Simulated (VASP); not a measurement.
# ZrPt3 (Pm-3m) in VASP: notebook

ZrPt3 is run at these levels: PBEsol; tasks: single point, relaxation of cell and atoms.

Program: VASP 6.6.1. These are calculated values, not measurements. Logs are shortened: lines on timing, memory, paths and dates and some standing lists are left out, and cuts for length are marked.

**1. The cell of the first run**

Symmetry: Pm-3m, No. 221, cubic system. Conventional cell: a = 3.997 Å, b = 3.997 Å, c = 3.997 Å, α = 90.00°, β = 90.00°, γ = 90.00°. Zr (site symmetry m-3m) has 12 Pt at 2.83 Å within 3.7 Å. Pt (site symmetry 4/mmm) has 4 Zr at 2.83 Å and 8 Pt at 2.83 Å within 3.7 Å.

**2. Single point, PBEsol**

INCAR reads:

```
ALGO = Normal
EDIFF = 1E-7
ENCUT = 520
GGA = PS
ISIF = 2
ISMEAR = 0
LASPH = True
LCHARG = False
LREAL = False
LWAVE = False
NBANDS = 29
NELM = 100
PREC = Accurate
SIGMA = 0.1
```

KPOINTS reads:

```
k-points
0
Gamma
  10 10 10
```

POSCAR reads:

```
ZrPt3
1.0
    3.9970241018      0.0000000000      0.0000000000
    0.0000000000      3.9970241018      0.0000000000
    0.0000000000      0.0000000000      3.9970241018
Zr Pt
1 3
Direct
    0.0000000000      0.0000000000      0.0000000000
    0.0000000000      0.5000000000      0.5000000000
    0.5000000000      0.0000000000      0.5000000000
    0.5000000000      0.5000000000      0.0000000000
```

Potentials or basis: VASP PAW PBE potentials, release 64 (Zr_sv, Pt).

On the command line:

```console
$ cat potpaw_PBE.64/Zr_sv/POTCAR potpaw_PBE.64/Pt/POTCAR > POTCAR
$ mpirun -np 1 vasp_std > vasp.out
```

OUTCAR:

```text
EDIFF = 1E-7
   ENCUT = 520
   GGA = PS
   ISIF = 2
   ISMEAR = 0
   LASPH = True
   LREAL = False
   NELM = 100
   PREC = Accurate

 ion  position               nearest neighbor table
   1  0.000  0.000  0.000-   2 2.83   3 2.83   4 2.83   2 2.83   3 2.83   2 2.83   4 2.83   2 2.83
                             3 2.83   4 2.83   3 2.83   4 2.83
   2  0.000  0.500  0.500-   1 2.83   3 2.83   4 2.83   1 2.83   4 2.83   1 2.83   3 2.83   1 2.83
                             3 2.83   4 2.83   4 2.83   3 2.83
   3  0.500  0.000  0.500-   1 2.83   2 2.83   4 2.83   1 2.83   4 2.83   2 2.83   4 2.83   4 2.83
                             1 2.83   2 2.83   1 2.83   2 2.83
   4  0.500  0.500  0.000-   1 2.83   2 2.83   3 2.83   2 2.83   3 2.83   1 2.83   3 2.83   3 2.83
                             1 2.83   2 2.83   2 2.83   1 2.83

  LATTYP: Found a simple cubic cell.
 ALAT       =     3.9970241018

  Lattice vectors:

 A1 = (   3.9970241018,   0.0000000000,   0.0000000000)
 A2 = (   0.0000000000,   3.9970241018,   0.0000000000)
 A3 = (   0.0000000000,   0.0000000000,   3.9970241018)

Analysis of symmetry for initial positions (statically):
=====================================================================
 Subroutine PRICEL returns:
 Original cell was already a primitive cell.

 Routine SETGRP: Setting up the symmetry group for a
 simple cubic supercell.

 Subroutine GETGRP returns: Found 48 space group operations
 (whereof 48 operations were pure point group operations)
 out of a pool of 48 trial point group operations.

The static configuration has the point symmetry O_h .

Analysis of symmetry for dynamics (positions and initial velocities):
=====================================================================
 Subroutine PRICEL returns:
 Original cell was already a primitive cell.

 Routine SETGRP: Setting up the symmetry group for a
 simple cubic supercell.

 Subroutine GETGRP returns: Found 48 space group operations
 (whereof 48 operations were pure point group operations)
 out of a pool of 48 trial point group operations.

The dynamic configuration has the point symmetry O_h .

 Subroutine INISYM returns: Found 48 space group operations
 (whereof 48 operations are pure point group operations),
 and found     1 'primitive' translations

----------------------------------------------------------------------------------------

                                     Primitive cell

  volume of cell :      63.8573

  direct lattice vectors                    reciprocal lattice vectors
     3.997024102  0.000000000  0.000000000     0.250186132  0.000000000  0.000000000
     0.000000000  3.997024102  0.000000000     0.000000000  0.250186132  0.000000000
     0.000000000  0.000000000  3.997024102     0.000000000  0.000000000  0.250186132

  length of vectors
     3.997024102  3.997024102  3.997024102     0.250186132  0.250186132  0.250186132

  position of ions in fractional coordinates (direct lattice)
     0.000000000  0.000000000  0.000000000
     0.000000000  0.500000000  0.500000000
     0.500000000  0.000000000  0.500000000
     0.500000000  0.500000000  0.000000000

  ion indices of the primitive-cell ions
   primitive index   ion index
                 1           1
                 2           2
                 3           3
                 4           4

----------------------------------------------------------------------------------------

 KPOINTS: k-points

Automatic generation of k-mesh.
 Grid dimensions read from file:
 generate k-points for:   10   10   10

 Generating k-lattice:

  Cartesian coordinates                     Fractional coordinates (reciprocal lattice)
     0.025018613  0.000000000  0.000000000     0.100000000  0.000000000  0.000000000
     0.000000000  0.025018613  0.000000000     0.000000000  0.100000000  0.000000000
     0.000000000  0.000000000  0.025018613     0.000000000  0.000000000  0.100000000

  Length of vectors
     0.025018613  0.025018613  0.025018613

  Shift w.r.t. Gamma in fractional coordinates (k-lattice)
     0.000000000  0.000000000  0.000000000

 Subroutine IBZKPT returns following result:
 ===========================================

 Found     56 irreducible k-points:

 Following reciprocal coordinates:
            Coordinates               Weight
  0.000000  0.000000  0.000000      1.000000
  0.100000  0.000000  0.000000      6.000000
  0.200000  0.000000  0.000000      6.000000
  0.300000  0.000000  0.000000      6.000000
  0.400000  0.000000  0.000000      6.000000
  0.500000  0.000000  0.000000      3.000000
[... 16 lines left out ...]
  0.200000  0.100000  0.100000     24.000000
  0.300000  0.100000  0.100000     24.000000
 [... further k-points ...]
   k-points           NKPTS =     56   k-points in BZ     NKDIM =     56   number of bands    NBANDS=     29
   number of dos      NEDOS =    301   number of ions     NIONS =      4
   total plane-waves  NPLWV =  27000
   dimension x,y,z NGX =    30 NGY =   30 NGZ =   30
   dimension x,y,z NGXF=    60 NGYF=   60 NGZF=   60
   ions per type =               1   3
   NGX,Y,Z   is equivalent  to a cutoff of  12.48, 12.48, 12.48 a.u.
   NGXF,Y,Z  is equivalent  to a cutoff of  24.96, 24.96, 24.96 a.u.
 SYSTEM =  unknown system
   PREC   = accura    normal or accurate (medium, high low for compatibility)
   ISTART =      0    job   : 0-new  1-cont  2-samecut
   ICHARG =      2    charge: 1-file 2-atom 10-const
   ISPIN  =      1    spin polarized calculation?
   LNONCOLLINEAR =      F non collinear calculations
   LSORBIT =      F    spin-orbit coupling
   LASPH  =      T    aspherical Exc in radial PAW
   ENCUT  =  520.0 eV  38.22 Ry    6.18 a.u.   7.43  7.43  7.43*2*pi/ulx,y,z
   NELM   =    100;   NELMIN=  2; NELMDL= -5     # of ELM steps
   EDIFF  = 0.1E-06   stopping-criterion for ELM
   LREAL  =      F    real-space projection
   EDIFFG = 0.1E-05   stopping-criterion for IOM
   NSW    =      0    number of steps for IOM
   IBRION =     -1    ionic relax: 0-MD 1-quasi-New 2-CG
   NFREE  =      0    steps in history (QN), initial steepest desc. (CG)
   ISIF   =      2    stress and relaxation
   ISYM   =      2    0-nonsym 1-usesym 2-fastsym
   POTIM  = 0.5000    time-step for ionic-motion
   TEBEG  =    0.0;   TEEND  =   0.0 temperature during run
   PSTRESS=    0.0 pullay stress
   NELECT =      42.0000    total number of electrons
   NUPDOWN=      -1.0000    fix difference up-down
   EMIN   =  10.00;   EMAX   =-10.00  energy-range for DOS
   EFERMI =   0.00;   METHOD = LEGACY
   ISMEAR =     0;   SIGMA  =   0.10  broadening in eV -4-tet -1-fermi 0-gaus
   EFERMI_NEDOS =   21; number of points for ismear=-14 and -15
   IALGO  =     38    algorithm
   IMIX   =      4    mixing-type and parameters
     AMIX     =   0.40;   BMIX     =  1.00
     AMIX_MAG =   1.60;   BMIX_MAG =  1.00
  volume/ion in A,a.u.               =      15.96       107.73
  Fermi-wavevector in a.u.,A,eV,Ry     =   1.423709  2.690419 27.578284  2.026947
  Thomas-Fermi vector in A             =   2.544277
   LORBIT       =      0    0 simple, 1 ext, 2 COOP (PROOUT), +10 PAW based schemes
   GGA     = PS    functional components
   LHFCALC =     F    Hartree Fock is set to
   AEXX    =    0.0000 exact exchange contribution
   IVDW    =     0    specifies the selected vdW correction
   LEPSILON=     F    determine dielectric tensor
   LRPA    =     F    only Hartree local field effects (RPA)
 non-spin polarized calculation
 Gauss-broadening in eV      SIGMA  =   0.10
  energy-cutoff  :      520.00
  volume of cell :       63.86
 maximum number of plane-waves:      1751
 NGX is ok and might be reduce to    30
   NGX = 15   NGY = 15   NGZ = 15

 number of electron      42.0000007 magnetization

 Free energy of the ion-electron system (eV)
  ---------------------------------------------------
  ext. energy  EPLUGINS =         0.00000000
  ---------------------------------------------------
  free energy    TOTEN  =       -34.20346609 eV

  energy without entropy =      -34.20064742  energy(sigma->0) =      -34.20205676

 E-fermi :  12.1890     XC(G=0): -13.2384

 val. band max:       12.1561721305   @ k =   0.5000   0.5000   0.4000
 cond. band min:      12.2139130857   @ k =   0.5000   0.1000   0.0000
 fundamental gap:      0.0577409552
 Fermi energy:        12.1889948132

 k-point     1 :       0.0000    0.0000    0.0000
  band No.  band energies     occupation
      1     -37.7490      2.00000
      2     -15.8153      2.00000
      3     -15.8153      2.00000
      4     -15.8153      2.00000
      5       1.9860      2.00000
      6       4.6451      2.00000
[... 21 lines left out ...]
     28      15.8828      0.00000
     29      20.7741      0.00000

 k-point     2 :       0.1000    0.0000    0.0000
  band No.  band energies     occupation
      1     -37.7484      2.00000
      2     -15.8255      2.00000
      3     -15.8167      2.00000
      4     -15.8167      2.00000
      5       2.1213      2.00000
      6       4.7189      2.00000
[... 21 lines left out ...]
     28      16.0778      0.00000
     29      19.6266      0.00000

 k-point     3 :       0.2000    0.0000    0.0000
  band No.  band energies     occupation
      1     -37.7470      2.00000
      2     -15.8521      2.00000
      3     -15.8204      2.00000
      4     -15.8204      2.00000
      5       2.5154      2.00000
      6       4.9084      2.00000
[... 21 lines left out ...]
     28      16.8322      0.00000
     29      18.5485      0.00000

 k-point     4 :       0.3000    0.0000    0.0000
  band No.  band energies     occupation
      1     -37.7453      2.00000
      2     -15.8847      2.00000
      3     -15.8249      2.00000
      4     -15.8249      2.00000
      5       3.1283      2.00000
      6       5.1198      2.00000
[... 597 lines left out ...]
     28      16.6330      0.00000
     29      19.8823      0.00000

 k-point    23 :       0.2000    0.1000    0.1000
  band No.  band energies     occupation
      1     -37.7462      2.00000
      2     -15.8551      2.00000
      3     -15.8306      2.00000
      4     -15.8266      2.00000
      5       2.7564      2.00000
      6       5.0823      2.00000
[... 21 lines left out ...]
     28      17.1125      0.00000
     29      18.8763      0.00000

 k-point    24 :       0.3000    0.1000    0.1000
  band No.  band energies     occupation
      1     -37.7446      2.00000
      2     -15.8835      2.00000
      3     -15.8354      2.00000
      4     -15.8298      2.00000
      5       3.3391      2.00000
      6       5.2913      2.00000
[... 21 lines left out ...]
     28      17.8639      0.00000
     29      18.4554      0.00000

 [... further k-points ...]
[... 5 lines left out ...]
  --------------------------------------------------------------------------------------
  -------------------------------------------------------------------------------------
  Total       -0.0749587     -0.0749587     -0.0749587     -0.0000000     -0.0000000      0.0000000
  in kB       -1.8807126     -1.8807126     -1.8807126     -0.0000000     -0.0000000      0.0000000
  external PRESSURE =      -1.8807126 kB  Pullay stress =       0.0000000 kB

 VOLUME and BASIS-vectors are now :
 -----------------------------------------------------------------------------
  energy-cutoff  :      520.00
  volume of cell :       63.86
      direct lattice vectors                 reciprocal lattice vectors
     3.997024102  0.000000000  0.000000000     0.250186132  0.000000000  0.000000000
     0.000000000  3.997024102  0.000000000     0.000000000  0.250186132  0.000000000
     0.000000000  0.000000000  3.997024102     0.000000000  0.000000000  0.250186132

 POSITION                                       TOTAL-FORCE (eV/Angst)
 -----------------------------------------------------------------------------------
      0.00000      0.00000      0.00000         0.000000      0.000000      0.000000
      0.00000      1.99851      1.99851         0.000000      0.000000      0.000000
      1.99851      0.00000      1.99851         0.000000      0.000000      0.000000
      1.99851      1.99851      0.00000         0.000000      0.000000      0.000000
 -----------------------------------------------------------------------------------
    total drift:                                0.000000      0.000000     -0.000000

  FREE ENERGIE OF THE ION-ELECTRON SYSTEM (eV)
  ---------------------------------------------------
  free  energy   TOTEN  =       -34.2034660929 eV

  energy  without entropy=      -34.2006474226  energy(sigma->0) =      -34.20205676
```

It took 72 s on 1 thread of Intel Xeon Platinum 8488C (Sapphire Rapids), shared host; peak memory 0.23 GiB.

What came out:

```
Free energy            : -34.2035 eV
Pressure               : -0.2 GPa
Band gap on the k mesh : zero (bands 21 and 22 overlap by 1.90 eV)
```

Levels at points of the mesh, in eV from the Fermi level:
| k point | band 18 | band 19 | band 20 | band 21 | band 22 | band 23 | band 24 | band 25 |
| --- | --- | --- | --- | --- | --- | --- | --- | --- |
| (0.00, 0.00, 0.00) | -0.63 | -0.63 | -0.63 | 1.37 | 1.37 | 1.37 | 2.04 | 2.04 |
| (0.50, 0.00, 0.00) | -3.11 | -3.11 | -1.92 | -0.62 | -0.13 | -0.13 | 1.16 | 1.28 |
| (0.50, 0.50, 0.00) | -3.46 | -3.14 | -2.94 | -2.68 | 0.62 | 0.62 | 0.79 | 0.79 |
| (0.50, 0.50, 0.50) | -1.09 | -1.09 | -1.09 | -0.53 | -0.53 | -0.53 | 1.28 | 1.28 |

Caveat: the PAW data sets were made with another functional, which shifts forces and pressure a little; spin-orbit coupling is left out, which moves the levels of the heavy elements.

**3. Relaxation of cell and atoms, PBEsol**

This run uses another cell than the first one, of 15.88 Å³/atom.

INCAR reads:

```
PREC = Accurate
ENCUT = 600
EDIFF = 1E-6
ISMEAR = 0
SIGMA = 0.1
LREAL = F
LASPH = T
NELM = 100
ALGO = Normal
ISIF = 3
LWAVE = F
LCHARG = F
GGA = PS
IBRION = 2
NSW = 100
EDIFFG = -0.005
```

KPOINTS reads:

```
regular mesh
0
Gamma
  10 10 10
```

POSCAR reads:

```
ZrPt3
1.0
    3.9900000000      0.0000000000      0.0000000000
    0.0000000000      3.9900000000      0.0000000000
    0.0000000000      0.0000000000      3.9900000000
Zr Pt
1 3
Direct
    0.0000000000      0.0000000000      0.0000000000
    0.0000000000      0.5000000000      0.5000000000
    0.5000000000      0.0000000000      0.5000000000
    0.5000000000      0.5000000000      0.0000000000
```

Potentials or basis: VASP PAW PBE potentials, release 64 (Zr_sv, Pt).

On the command line:

```console
$ cat potpaw_PBE.64/Zr_sv/POTCAR potpaw_PBE.64/Pt/POTCAR > POTCAR
$ mpirun -np 1 vasp_std > vasp.out
```

Wall time 1.9 min (1 thread of Intel Xeon Platinum 8488C (Sapphire Rapids), shared host); peak memory 0.25 GiB.

Results (log left out):

```yaml
Free_energy: -34.2034 eV
Relaxed_volume: 15.96 Å³/atom
Relaxed_cell: a = 3.996 Å, b = 3.996 Å, c = 3.996 Å, α = 90.00°, β = 90.00°, γ = 90.00°
Space_group_after_relaxing_to_0.1_Å: Pm-3m (No. 221)
Energy_gained_by_relaxing: 0.3 meV/atom
Ionic_steps: 3
Pressure_after_relaxing: 0.0 GPa
Band_gap_on_the_k_mesh: zero (bands 21 and 22 overlap by 1.90 eV)
```

Step by step:
| step | energy change (eV) | largest force (eV/Å) | pressure (GPa) | volume (Å³) |
| --- | --- | --- | --- | --- |
| 1 | 0.0000 | 0.0000 | 1.21 | 63.52 |
| 2 | 0.0066 | 0.0000 | -3.05 | 64.63 |
| 3 | -0.0011 | 0.0000 | 0.00 | 63.83 |

Final structure:
```
CELL_PARAMETERS angstrom
3.99637 0.00000 0.00000
0.00000 3.99637 0.00000
0.00000 0.00000 3.99637
ATOMIC_POSITIONS crystal
Zr 0.00000 0.00000 0.00000
Pt 0.00000 0.50000 0.50000
Pt 0.50000 0.00000 0.50000
Pt 0.50000 0.50000 0.00000
```

Levels at points of the mesh, in eV from the Fermi level:
| k point | band 17 | band 18 | band 19 | band 20 | band 21 | band 22 | band 23 | band 24 | band 25 |
| --- | --- | --- | --- | --- | --- | --- | --- | --- | --- |
| (0.00, 0.00, 0.00) | -1.20 | -0.63 | -0.63 | -0.63 | 1.37 | 1.37 | 1.37 | 2.04 | 2.04 |
| (0.50, 0.00, 0.00) | -3.18 | -3.11 | -3.11 | -1.92 | -0.62 | -0.13 | -0.13 | 1.16 | 1.28 |
| (0.50, 0.50, 0.00) | -3.46 | -3.46 | -3.14 | -2.94 | -2.68 | 0.62 | 0.62 | 0.79 | 0.79 |
| (0.50, 0.50, 0.50) | -1.48 | -1.09 | -1.09 | -1.09 | -0.53 | -0.53 | -0.53 | 1.28 | 1.28 |

Caveat: the PAW data sets were made with another functional, which shifts forces and pressure a little; spin-orbit coupling is left out, which moves the levels of the heavy elements.

(Continued in part 2 of 2.)
